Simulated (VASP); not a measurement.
# The (0 0 1) face of NbRu in VASP

How does the (0 0 1) face of NbRu behave as a surface? The start is a cell from a database of measured crystal structures.

Calculated with VASP 6.6.1; r2SCAN; plane waves and PAW (Ru_pv, Nb_sv).

Report form: the programs' logs are mostly left out.

## 1. Starting point

Symmetry: P4/mmm, No. 123, tetragonal system. The conventional cell has a = 3.000 Å, b = 3.000 Å, c = 3.380 Å, α = 90.00°, β = 90.00°, γ = 90.00°. Ru has 8 Nb at 2.71 Å and 4 Ru at 3.00 Å nearest. Nearest to Nb lie 8 Ru at 2.71 Å and 4 Nb at 3.00 Å. Farther neighbours are not listed.

## 2. The bulk reference

The surface energy counts from the bulk crystal, run with the slab's cutoff and functional on a dense mesh.

Contents of INCAR:

```
SYSTEM = NbRu
PREC = Normal
ENCUT = 300
EDIFF = 1E-05
NELM = 120
ISMEAR = 1
SIGMA = 0.1
LREAL = .FALSE.
ALGO = Normal
METAGGA = R2SCAN
LASPH = .TRUE.
NBANDS = 19
LORBIT = 11
LWAVE = .FALSE.
LCHARG = .FALSE.
KPAR = 2
```

Contents of POSCAR:

```
NbRu
1.0
    3.0000000000      0.0000000000      0.0000000000
    0.0000000000      3.0000000000      0.0000000000
    0.0000000000      0.0000000000      3.3800000000
Ru Nb
1 1
Direct
    0.5000000000      0.5000000000      0.5000000000
    0.0000000000      0.0000000000      0.0000000000
```

Contents of KPOINTS:

```
Automatic mesh
0
Gamma
14 14 12
0 0 0
```

PAW data sets: Ru_pv and Nb_sv (PBE family, release 64).

On the command line:

```sh
$ mpirun -np 2 vasp_std
```

Elapsed: 38 s, on 2 MPI ranks of AMD EPYC 9R14 (Zen 4), shared host; peak memory 0.28 GiB; 75 s of CPU time.

This run has no spin polarisation. Its electron count is odd, so without a moment it is a metal by construction. The PAW data sets were made with PBE, which is usual practice but a small mismatch for other functionals.

Numbers from this step:

| Property | Result |
| --- | --- |
| electronic cycles | 13 |
| electrons | 27 |
| free energy (TOTEN) | -50.7255 eV |
| Fermi energy | 13.03 eV |
| labelled metallic, from the levels on this mesh | yes |

Energy at zero smearing: -50.72544 eV.

## 3. Surface relaxation

System of this step: NbRu. The cell holds 8 atoms: 4 Ru and 4 Nb. Its edges and angles: a = 3.000 Å, b = 3.000 Å, c = 26.830 Å, α = 90.0°, β = 90.0°, γ = 90.0°. It derives from NbRu. The (0 0 1) slab of NbRu, cut from the database cell. Vacuum lies along c.

The free atoms relax, while those held by selective dynamics keep their cut positions.

INCAR, as its differences from that of step 2:

```diff
@@ -11,3 +11,3 @@
 LASPH = .TRUE.
-NBANDS = 19
+NBANDS = 66
 LORBIT = 11
@@ -16 +16,10 @@
 KPAR = 2
+IBRION = 2
+NSW = 40
+ISIF = 2
+EDIFFG = -0.03
+POTIM = 0.4
+MAXMIX = 40
+IDIPOL = 3
+LDIPOL = .TRUE.
+DIPOL = 0.5 0.5 0.5
```

Contents of POSCAR:

```
NbRu
1.0
    3.0000000000      0.0000000000      0.0000000000
    0.0000000000      3.0000000000      0.0000000000
    0.0000000000      0.0000000000     26.8300000000
Ru Nb
4 4
Selective dynamics
Direct
    0.5000000000      0.5000000000      0.2795378300  F F F
    0.5000000000      0.5000000000      0.4055162100  F F F
    0.5000000000      0.5000000000      0.5314946000  T T T
    0.5000000000      0.5000000000      0.6574729800  T T T
    0.0000000000      0.0000000000      0.3425270200  F F F
    0.0000000000      0.0000000000      0.4685054000  F F F
    0.0000000000      0.0000000000      0.5944837900  T T T
    0.0000000000      0.0000000000      0.7204621700  T T T
```

Contents of KPOINTS:

```
Automatic mesh
0
Gamma
9 9 1
0 0 0
```

On the command line:

```sh
$ mpirun -np 2 vasp_std
```

The job ended after 19 min (2 MPI ranks; peak memory 0.39 GiB; 37 min of CPU time).

The run keeps the 8 symmetry operations of its start, so it cannot find a distortion of lower symmetry.

Step by step:

| step | energy less that of the first step (eV) | largest force (eV/Å) |
| --- | --- | --- |
| 1 | 0.0000 | 0.5246 |
| 2 | -0.0118 | 0.4491 |
| 3 | -0.0385 | 0.2580 |
| 4 | -0.0527 | 0.3677 |
| 5 | -0.0556 | 0.3410 |
| 6 | -0.0561 | 0.3483 |
| 7 | -0.0652 | 0.1941 |
| 8 | -0.0663 | 0.2204 |
| 9 | -0.0706 | 0.1300 |
| 10 | -0.0706 | 0.1322 |
| 11 | -0.0714 | 0.0665 |
| 12 | -0.0715 | 0.0408 |
| 13 | -0.0715 | 0.0489 |
| 14 | -0.0718 | 0.0338 |
| 15 | -0.0718 | 0.0333 |
| 16 | -0.0719 | 0.0334 |
| 17 | -0.0719 | 0.0407 |
| 18 | -0.0719 | 0.0456 |
| 19 | -0.0722 | 0.0262 |

The atoms that moved most (Å):

| atom | dx | dy | dz | length |
| --- | --- | --- | --- | --- |
| Ru3 | 0.000 | 0.000 | 0.179 | 0.179 |
| Nb8 | 0.000 | 0.000 | 0.124 | 0.124 |
| Nb7 | 0.000 | 0.000 | 0.092 | 0.092 |
| Ru4 | 0.000 | 0.000 | 0.044 | 0.044 |

The relaxed structure:

```cif
data_structure
_symmetry_space_group_name_H-M 'P 1'
_symmetry_Int_Tables_number 1
_cell_length_a 3.0000
_cell_length_b 3.0000
_cell_length_c 26.8300
_cell_angle_alpha 90.000
_cell_angle_beta 90.000
_cell_angle_gamma 90.000
_cell_volume 241.47
loop_
_atom_site_label
_atom_site_type_symbol
_atom_site_fract_x
_atom_site_fract_y
_atom_site_fract_z
_atom_site_occupancy
Ru1 Ru 0.50000 0.50000 0.27954 1
Ru2 Ru 0.50000 0.50000 0.40552 1
Ru3 Ru 0.50000 0.50000 0.53818 1
Ru4 Ru 0.50000 0.50000 0.65913 1
Nb5 Nb 0.00000 0.00000 0.34253 1
Nb6 Nb 0.00000 0.00000 0.46851 1
Nb7 Nb 0.00000 0.00000 0.59793 1
Nb8 Nb 0.00000 0.00000 0.72508 1
```

Numbers from this step:

```
electronic cycles       : 178
electrons               : 108
free energy (TOTEN)     : -199.5501 eV
energy at zero smearing : -199.5504 eV
Fermi energy            : 4.341 eV
dipole moment           : 0, 0, 0.02088 e·Å
```

The run ended after 19 ionic steps, 0.072 eV below its first step, once the forces on the free atoms met EDIFFG = -0.03.

Only the dipole across the slab is computed (IDIPOL = 3); zeros along the plane are no results.

VASP counts the dipole in electrons times Å, so a positive number points the physical dipole along −c.

## 4. Vacuum level and density of states

A static run writes the electrostatic potential without exchange and correlation (LVHAR), which is flat in the vacuum and gives the level to count from. The dipole correction cancels the field that unlike faces would set up across the vacuum.

Contents of INCAR:

```
SYSTEM = NbRu
PREC = Normal
ENCUT = 300
EDIFF = 1E-06
NELM = 120
ISMEAR = 1
SIGMA = 0.1
LREAL = .FALSE.
ALGO = Normal
METAGGA = R2SCAN
LASPH = .TRUE.
NBANDS = 78
LORBIT = 11
LWAVE = .FALSE.
LCHARG = .TRUE.
IDIPOL = 3
LDIPOL = .TRUE.
DIPOL = 0.5 0.5 0.502
LVHAR = .TRUE.
LVACPOTAV = .TRUE.
LELF = .TRUE.
NEDOS = 1500
```

Contents of POSCAR:

```
NbRu
1.0
    3.0000000000      0.0000000000      0.0000000000
    0.0000000000      3.0000000000      0.0000000000
    0.0000000000      0.0000000000     26.8300000000
Ru Nb
4 4
Direct
    0.5000000000      0.5000000000      0.2795378300
    0.5000000000      0.5000000000      0.4055162100
    0.5000000000      0.5000000000      0.5381758717
    0.5000000000      0.5000000000      0.6591292228
    0.0000000000      0.0000000000      0.3425270200
    0.0000000000      0.0000000000      0.4685054000
    0.0000000000      0.0000000000      0.5979300815
    0.0000000000      0.0000000000      0.7250830677
```

KPOINTS is that of step 3.

Contents of KPOINTS_OPT:

```
Line mode
14
Line-mode
Reciprocal
  0.50000000   0.50000000   0.00000000 M
  0.00000000   0.00000000   0.00000000 GAMMA

  0.00000000   0.00000000   0.00000000 GAMMA
  0.00000000   0.50000000   0.00000000 X

  0.00000000   0.50000000   0.00000000 X
  0.50000000   0.50000000   0.00000000 M
```

On the command line:

```sh
$ mpirun -np 2 vasp_std
```

Wall time 7.1 min (2 MPI ranks); peak memory 0.38 GiB; 14 min of CPU time.

Numbers from this step:

* electronic cycles: 46
* free energy (TOTEN): -199.5500 eV
* Fermi energy: 4.344 eV
* DOS at the Fermi level: 10.32 states/eV/cell
* dipole moment: 0, 0, 0.02159 e·Å
* vacuum levels: 9.071, 8.638 eV
* work functions of the upper and lower face: 4.727, 4.294 eV

Electronic bands along the path, in eV, zero at the Fermi level; # counts the bands kept:

| point | #24 | #25 | #26 | #27 | #28 | #29 | #30 | #31 |
| --- | --- | --- | --- | --- | --- | --- | --- | --- |
| M | 0.69 | 0.73 | 0.80 | 0.82 | 1.13 | 1.51 | 1.66 | 2.53 |
| 0.46 of the way | -0.88 | -0.21 | 0.12 | 0.32 | 0.67 | 0.89 | 1.12 | 1.17 |
| Γ | -0.88 | -0.75 | -0.38 | -0.36 | -0.02 | 0.14 | 0.21 | 0.72 |
| 0.46 of the way | -0.82 | -0.62 | -0.50 | -0.37 | -0.03 | 0.15 | 0.22 | 0.60 |
| X | -0.89 | -0.78 | -0.37 | -0.23 | 0.14 | 0.42 | 0.68 | 0.78 |
| 0.54 of the way | -0.19 | 0.16 | 0.54 | 0.59 | 0.90 | 1.08 | 1.21 | 1.24 |
| M | 0.69 | 0.73 | 0.80 | 0.82 | 1.13 | 1.51 | 1.66 | 2.53 |

Of the projections kept (Ru, Nb), the largest for each band there; the rest of the weight can lie on other orbitals:

| point | #24 | #25 | #26 | #27 | #28 | #29 | #30 | #31 |
| --- | --- | --- | --- | --- | --- | --- | --- | --- |
| M | Ru 1.00 | Ru 0.86 | Ru 1.00 | Ru 1.00 | Ru 0.78 | Ru 0.77 | Ru 1.00 | Nb 0.87 |
| Γ | Ru 0.86 | Ru 0.97 | Nb 0.56 | Ru 0.96 | Nb 0.86 | Nb 0.55 | Ru 0.93 | Ru 0.74 |
| X | Ru 0.82 | Ru 0.80 | Nb 0.63 | Nb 0.62 | Nb 0.60 | Ru 0.57 | Nb 0.67 | Ru 0.71 |
| M | Ru 1.00 | Ru 0.86 | Ru 1.00 | Ru 1.00 | Ru 0.78 | Ru 0.77 | Ru 1.00 | Nb 0.87 |

The density of states has structure finer than the step of the table below, so its rows give means over 1 eV, whole bins alone (the curve runs from -12.0 to 7.98 eV). Peaks (eV: height): total -4.4: 13.3, -3.7: 12.7, -3.4: 15.4, -2.9: 15.4, -2.3: 16.6, 0.5: 14.0, 1.4: 13.0; Ru d -4.4: 5.54, -3.7: 6.32, -3.4: 8.07, -2.9: 7.91, -2.3: 9.24, -1.8: 5.97, -1.0: 6.35; Nb d 0.5: 5.19, 1.4: 5.37, 1.6: 6.02, 1.8: 6.02, 2.8: 6.42, 3.5: 5.07, 3.8: 6.12.

Table of density of states by energy, zero at the Fermi level; means over each step; values in states/eV/cell:

| energy (eV) | total | Ru d | Nb d |
| --- | --- | --- | --- |
| -9 | 0 | 0 | 0 |
| -8 | 0.0114 | 0 | 7.9e-6 |
| -7 | 0.301 | 0.00164 | 0.00109 |
| -6 | 1.47 | 0.251 | 0.146 |
| -5 | 7.92 | 2.87 | 1.37 |
| -4 | 10.1 | 4.68 | 1.82 |
| -3 | 10.7 | 5.64 | 2.03 |
| -2 | 9.48 | 5.01 | 1.47 |
| -1 | 7.53 | 3.86 | 1.49 |
| 0 | 8.34 | 3.11 | 2.65 |
| 1 | 9.98 | 3.59 | 4.00 |
| 2 | 9.16 | 2.54 | 4.50 |
| 3 | 7.43 | 1.57 | 4.10 |
| 4 | 5.34 | 1.18 | 3.16 |
| 5 | 2.90 | 0.383 | 0.842 |
| 6 | 3.68 | 0.352 | 1.16 |
| 7 | 3.05 | 0.292 | 0.738 |

The planar average of the electrostatic potential oscillates, so the rows of the table below give means over windows of 1.68 Å about each position, cut where the curve ends. Its maxima inside the range that stand out by 2 % of the span (Å: eV): 8.3: -7.32, 10.1: -8.21, 11.7: -8.06, 13.5: -4.76, 15.2: -9.89, 16.9: -9.25, 18.6: -6.33. Its minima: 7.5: -14.3, 9.2: -18.9, 10.8: -15.3, 12.5: -18.8, 14.4: -15.2, 16.0: -19.0, 17.7: -15.4, 19.5: -18.6.

Zero at the Fermi level. Table of planar average of the electrostatic potential by height; means over each step:

height (Å), planar average of the electrostatic potential (eV) and a bar from the least value:
```
     0.84        4.3 #############################
     2.52        4.3 #############################
     4.20        4.3 #############################
     5.88        2.8 ###########################
     7.56      -10.3 #######
     9.24      -14.0 #
    10.92      -11.8 ####
    12.60      -13.6 ##
    14.28      -11.2 #####
    15.96      -14.7 
    17.64      -11.9 ####
    19.32      -13.2 ##
    21.00        1.7 #########################
    22.68        4.7 ##############################
    24.36        4.7 ##############################
    26.04        4.7 ##############################
```

Density of states in the PAW spheres, an atom over height of the layer and energy from the Fermi level.

Ten even steps from '0' (0.00 states/eV) to '9' (3.10 states/eV), each cell a mean:
```
33122322
41322124
40222113
71211002
91212011
40203131
31314131
41516151
52614141
32316251
32414151
22414151
01514261
01414230
01412230
00103220
00000000
00000000
00000000
00000000
00000000
00000000
```
Columns: height of the layer (Å) from 7.5 to 19.5 (not evenly spaced); rows upwards: energy from the Fermi level (eV) from -7.9 to 0.5.

Force by atom:

| atom | x (eV/Å) | y (eV/Å) | z (eV/Å) | size |
| --- | --- | --- | --- | --- |
| Ru1 | 0.00 | 0.00 | 2.16 | 2.16 |
| Ru2 | 0.00 | 0.00 | -0.23 | 0.23 |
| Ru3 | 0.00 | 0.00 | 0.01 | 0.01 |
| Ru4 | 0.00 | 0.00 | 0.00 | 0.00 |
| Nb5 | 0.00 | 0.00 | -2.45 | 2.45 |
| Nb6 | 0.00 | 0.00 | 0.50 | 0.50 |
| Nb7 | 0.00 | 0.00 | 0.00 | 0.00 |
| Nb8 | 0.00 | 0.00 | 0.03 | 0.03 |

Valence density in the ca plane at fractional y = 0.000, with atoms of Nb within 0.2 Å of it. It is the smooth field of the valence electrons, not physical close to the nuclei.

Ten steps, logarithmic in the rise over the least value, from '0' (0.0 e/Å³) to '9' (7.2 e/Å³), each cell a mean:
```
00000000000000000011235899743234799853223689
00000000000000000112234677533334677643333567
00000000000000000122333444333333444433333344
00000000000000000122333333333333333333333333
00000000000000000122333333333333333333333333
00000000000000000112233566433333566533333456
00000000000000000112235788743334788753233588
00000000000000000011236899853235899853223699
```
Columns run along c (16.0 Å, from fractional 0.01 to 0.61 of the cell), rows up along a (3.0 Å). Atoms in or near the plane, at fractional coordinates: Nb at (0.34, 0.00), Nb at (0.47, 0.00), Nb at (0.60, 0.00).

ELF in the ca plane at fractional y = 0.000, with atoms of Nb within 0.2 Å of it. It is the smooth field of the valence electrons, not physical close to the nuclei.

Ten even steps from '0' (0.00) to '9' (0.72), each cell a mean:
```
00000000000110001123315999833424999942432699
00000000000000011234433688524543688733553478
00000000003000012234453333345554333345555333
00000000000000012344455423566556533466556643
00000000002000012344454322356555322355556432
00000000004000011234443466435553466534554356
00000000003310011223324899723533899932542599
00000000000001001123215999832424999941431799
```
Columns run along c (16.0 Å, from fractional 0.01 to 0.61 of the cell), rows up along a (3.0 Å). Atoms in or near the plane, at fractional coordinates: Nb at (0.34, 0.00), Nb at (0.47, 0.00), Nb at (0.60, 0.00).

Electrostatic potential energy in the ca plane at fractional y = 0.000, with atoms of Nb within 0.2 Å of it. With pseudopotentials it is smooth inside the atoms' cores, unlike the true potential.

Ten even steps from '0' (-67 eV) to '9' (9 eV), each cell a mean:
```
99999999999999999999985100279996200169998400
99999999999999999999997423589998532589999742
99999999999999999999999877899999877899999887
99999999999999999999999999999999999999999998
99999999999999999999999988999999988999999988
99999999999999999999998655789998755689999864
99999999999999999999996201379997310369998520
99999999999999999999985100269996100158998300
```
Columns run along c (16.0 Å, from fractional 0.01 to 0.61 of the cell; values clipped at the 3rd and 97th percentile), rows up along a (3.0 Å). Atoms in or near the plane, at fractional coordinates: Nb at (0.34, 0.00), Nb at (0.47, 0.00), Nb at (0.60, 0.00).

The density of states holds every band computed, so its fall toward the upper end of the range is no gap.

The map of layer states is cut here 0.5 eV above the Fermi level, so it leaves out the states above that.

The vacuum level lies 4.73 eV above the Fermi level at the upper face; the two faces differ by 0.43 eV, the step that the slab's dipole of 0.022 e·Å makes.

VASP counts the dipole in electrons times Å, so a positive number points the physical dipole along −c.

The program found no field-free point at its default tolerance, but its printed level agrees with the flat part of the planar average.

On this mesh the fine structure of the density of states is sampling noise, and high empty states may be cut by the number of bands.

## 5. Putting the energies together

This step: slab, r2SCAN; plane waves and PAW (VASP 6.6.1).

No new run; the numbers come from the runs before.

This step gave:

* surface energy, as cut: 3.047 J/m²
* relaxation gain: 0.1286 J/m²
* surface energy, relaxed: 2.919 J/m²

The surface energy as cut is the slab's energy at the first step, less 8 times the bulk energy an atom (-25.3627 eV), over twice the area of 9.00 Å².

## 6. Slab, other settings: k = [7, 7, 1], ENCUT = 450 and NBANDS = 66

This step: r2SCAN; plane waves and PAW (Ru_pv, Nb_sv) (VASP 6.6.1).

The run is repeated with some settings moved, to see what they change.

Contents of INCAR:

```
SYSTEM = NbRu
PREC = Normal
ENCUT = 450
EDIFF = 1E-05
NELM = 120
ISMEAR = 1
SIGMA = 0.1
LREAL = .FALSE.
ALGO = Normal
METAGGA = R2SCAN
LASPH = .TRUE.
NBANDS = 66
LORBIT = 11
LWAVE = .FALSE.
LCHARG = .FALSE.
KPAR = 2
IDIPOL = 3
LDIPOL = .TRUE.
DIPOL = 0.5 0.5 0.502
LVHAR = .TRUE.
LVACPOTAV = .TRUE.
```

Contents of POSCAR:

```
NbRu
1.0
    3.0000000000      0.0000000000      0.0000000000
    0.0000000000      3.0000000000      0.0000000000
    0.0000000000      0.0000000000     26.8300000000
Ru Nb
4 4
Selective dynamics
Direct
    0.5000000000      0.5000000000      0.2795378300  F F F
    0.5000000000      0.5000000000      0.4055162100  F F F
    0.5000000000      0.5000000000      0.5381758717  T T T
    0.5000000000      0.5000000000      0.6591292228  T T T
    0.0000000000      0.0000000000      0.3425270200  F F F
    0.0000000000      0.0000000000      0.4685054000  F F F
    0.0000000000      0.0000000000      0.5979300815  T T T
    0.0000000000      0.0000000000      0.7250830677  T T T
```

Contents of KPOINTS:

```
Automatic mesh
0
Gamma
7 7 1
0 0 0
```

On the command line:

```sh
$ mpirun -np 2 vasp_std
```

It took 3.5 min on 2 MPI ranks; peak memory 0.45 GiB.

Numbers from this step:

```
electronic cycles                          : 35
free energy (TOTEN)                        : -199.5088 eV
energy at zero smearing                    : -199.5075 eV
Fermi energy                               : 4.351 eV
dipole moment                              : 0, 0, 0.01835 e·Å
vacuum levels                              : 9.04, 8.671 eV
work functions of the upper and lower face : 4.689, 4.320 eV
```

Force by atom:

| atom | x (eV/Å) | y (eV/Å) | z (eV/Å) | size |
| --- | --- | --- | --- | --- |
| Ru1 | 0.00 | 0.00 | 1.54 | 1.54 |
| Ru2 | 0.00 | 0.00 | -0.21 | 0.21 |
| Ru3 | 0.00 | 0.00 | -0.05 | 0.05 |
| Ru4 | 0.00 | 0.00 | 0.15 | 0.15 |
| Nb5 | 0.00 | 0.00 | -1.84 | 1.84 |
| Nb6 | 0.00 | 0.00 | 0.50 | 0.50 |
| Nb7 | 0.00 | 0.00 | 0.04 | 0.04 |
| Nb8 | 0.00 | 0.00 | -0.13 | 0.13 |

Settings moved on purpose: ENCUT = 450, NBANDS = 66 and a k-mesh of 7×7×1 in place of 9×9×1.

Against the run that it repeats, EDIFF also differs.

Side by side:

| quantity | this run | the run it repeats | difference |
| --- | --- | --- | --- |
| energy at zero smearing (eV) | -199.51 | -199.55 | 0.0428 |
| free energy (TOTEN) (eV) | -199.51 | -199.55 | 0.0413 |
| Fermi energy (eV) | 4.3513 | 4.3437 | 0.00760 |
| electronic cycles | 35 | 46 | -11 |

The total energy moves by 5.4 meV an atom.

## 7. Results

```yaml
surface_energy_relaxed: 2.92 J/m²
surface_energy_as_cut: 3.05 J/m²
work_function_of_the_slab: 4.73 eV
```

In words: The work function is 4.73 eV at the upper face and 4.29 eV at the lower, which was held as cut. The surface costs 2.92 J/m²; for a metal this figure can move by about 0.1 J/m² with the k mesh. Relaxing the upper layers lowers the surface energy from 3.05 to 2.92 J/m². The value as cut is the mean over both faces, and the gain of the relaxation is booked to the faces that were free. The atom that ends on top (Nb) moved outwards by 0.12 Å. The two faces are unlike, so this surface energy mixes both and is that of neither alone. The cell in the plane was kept as given and was not relaxed here.

[Lines on the potential files, build, host, timing and source positions are cut from VASP's logs without a mark.]

[Logs are printed without paths, hosts, clocks, repeated set-up lines and the standing remarks that a program may print on its own settings, such as how far it seeks lower states.]

[Hosts, paths, dates, database ids (printed as entryN), source tags and the programs' standing remarks are cut or masked in the printed files.]

[In band tables of VASP the shares of atoms and orbitals are scaled to a sum of 1 inside the atoms' spheres.]

[Runs that stopped without an error message from VASP are left out.]
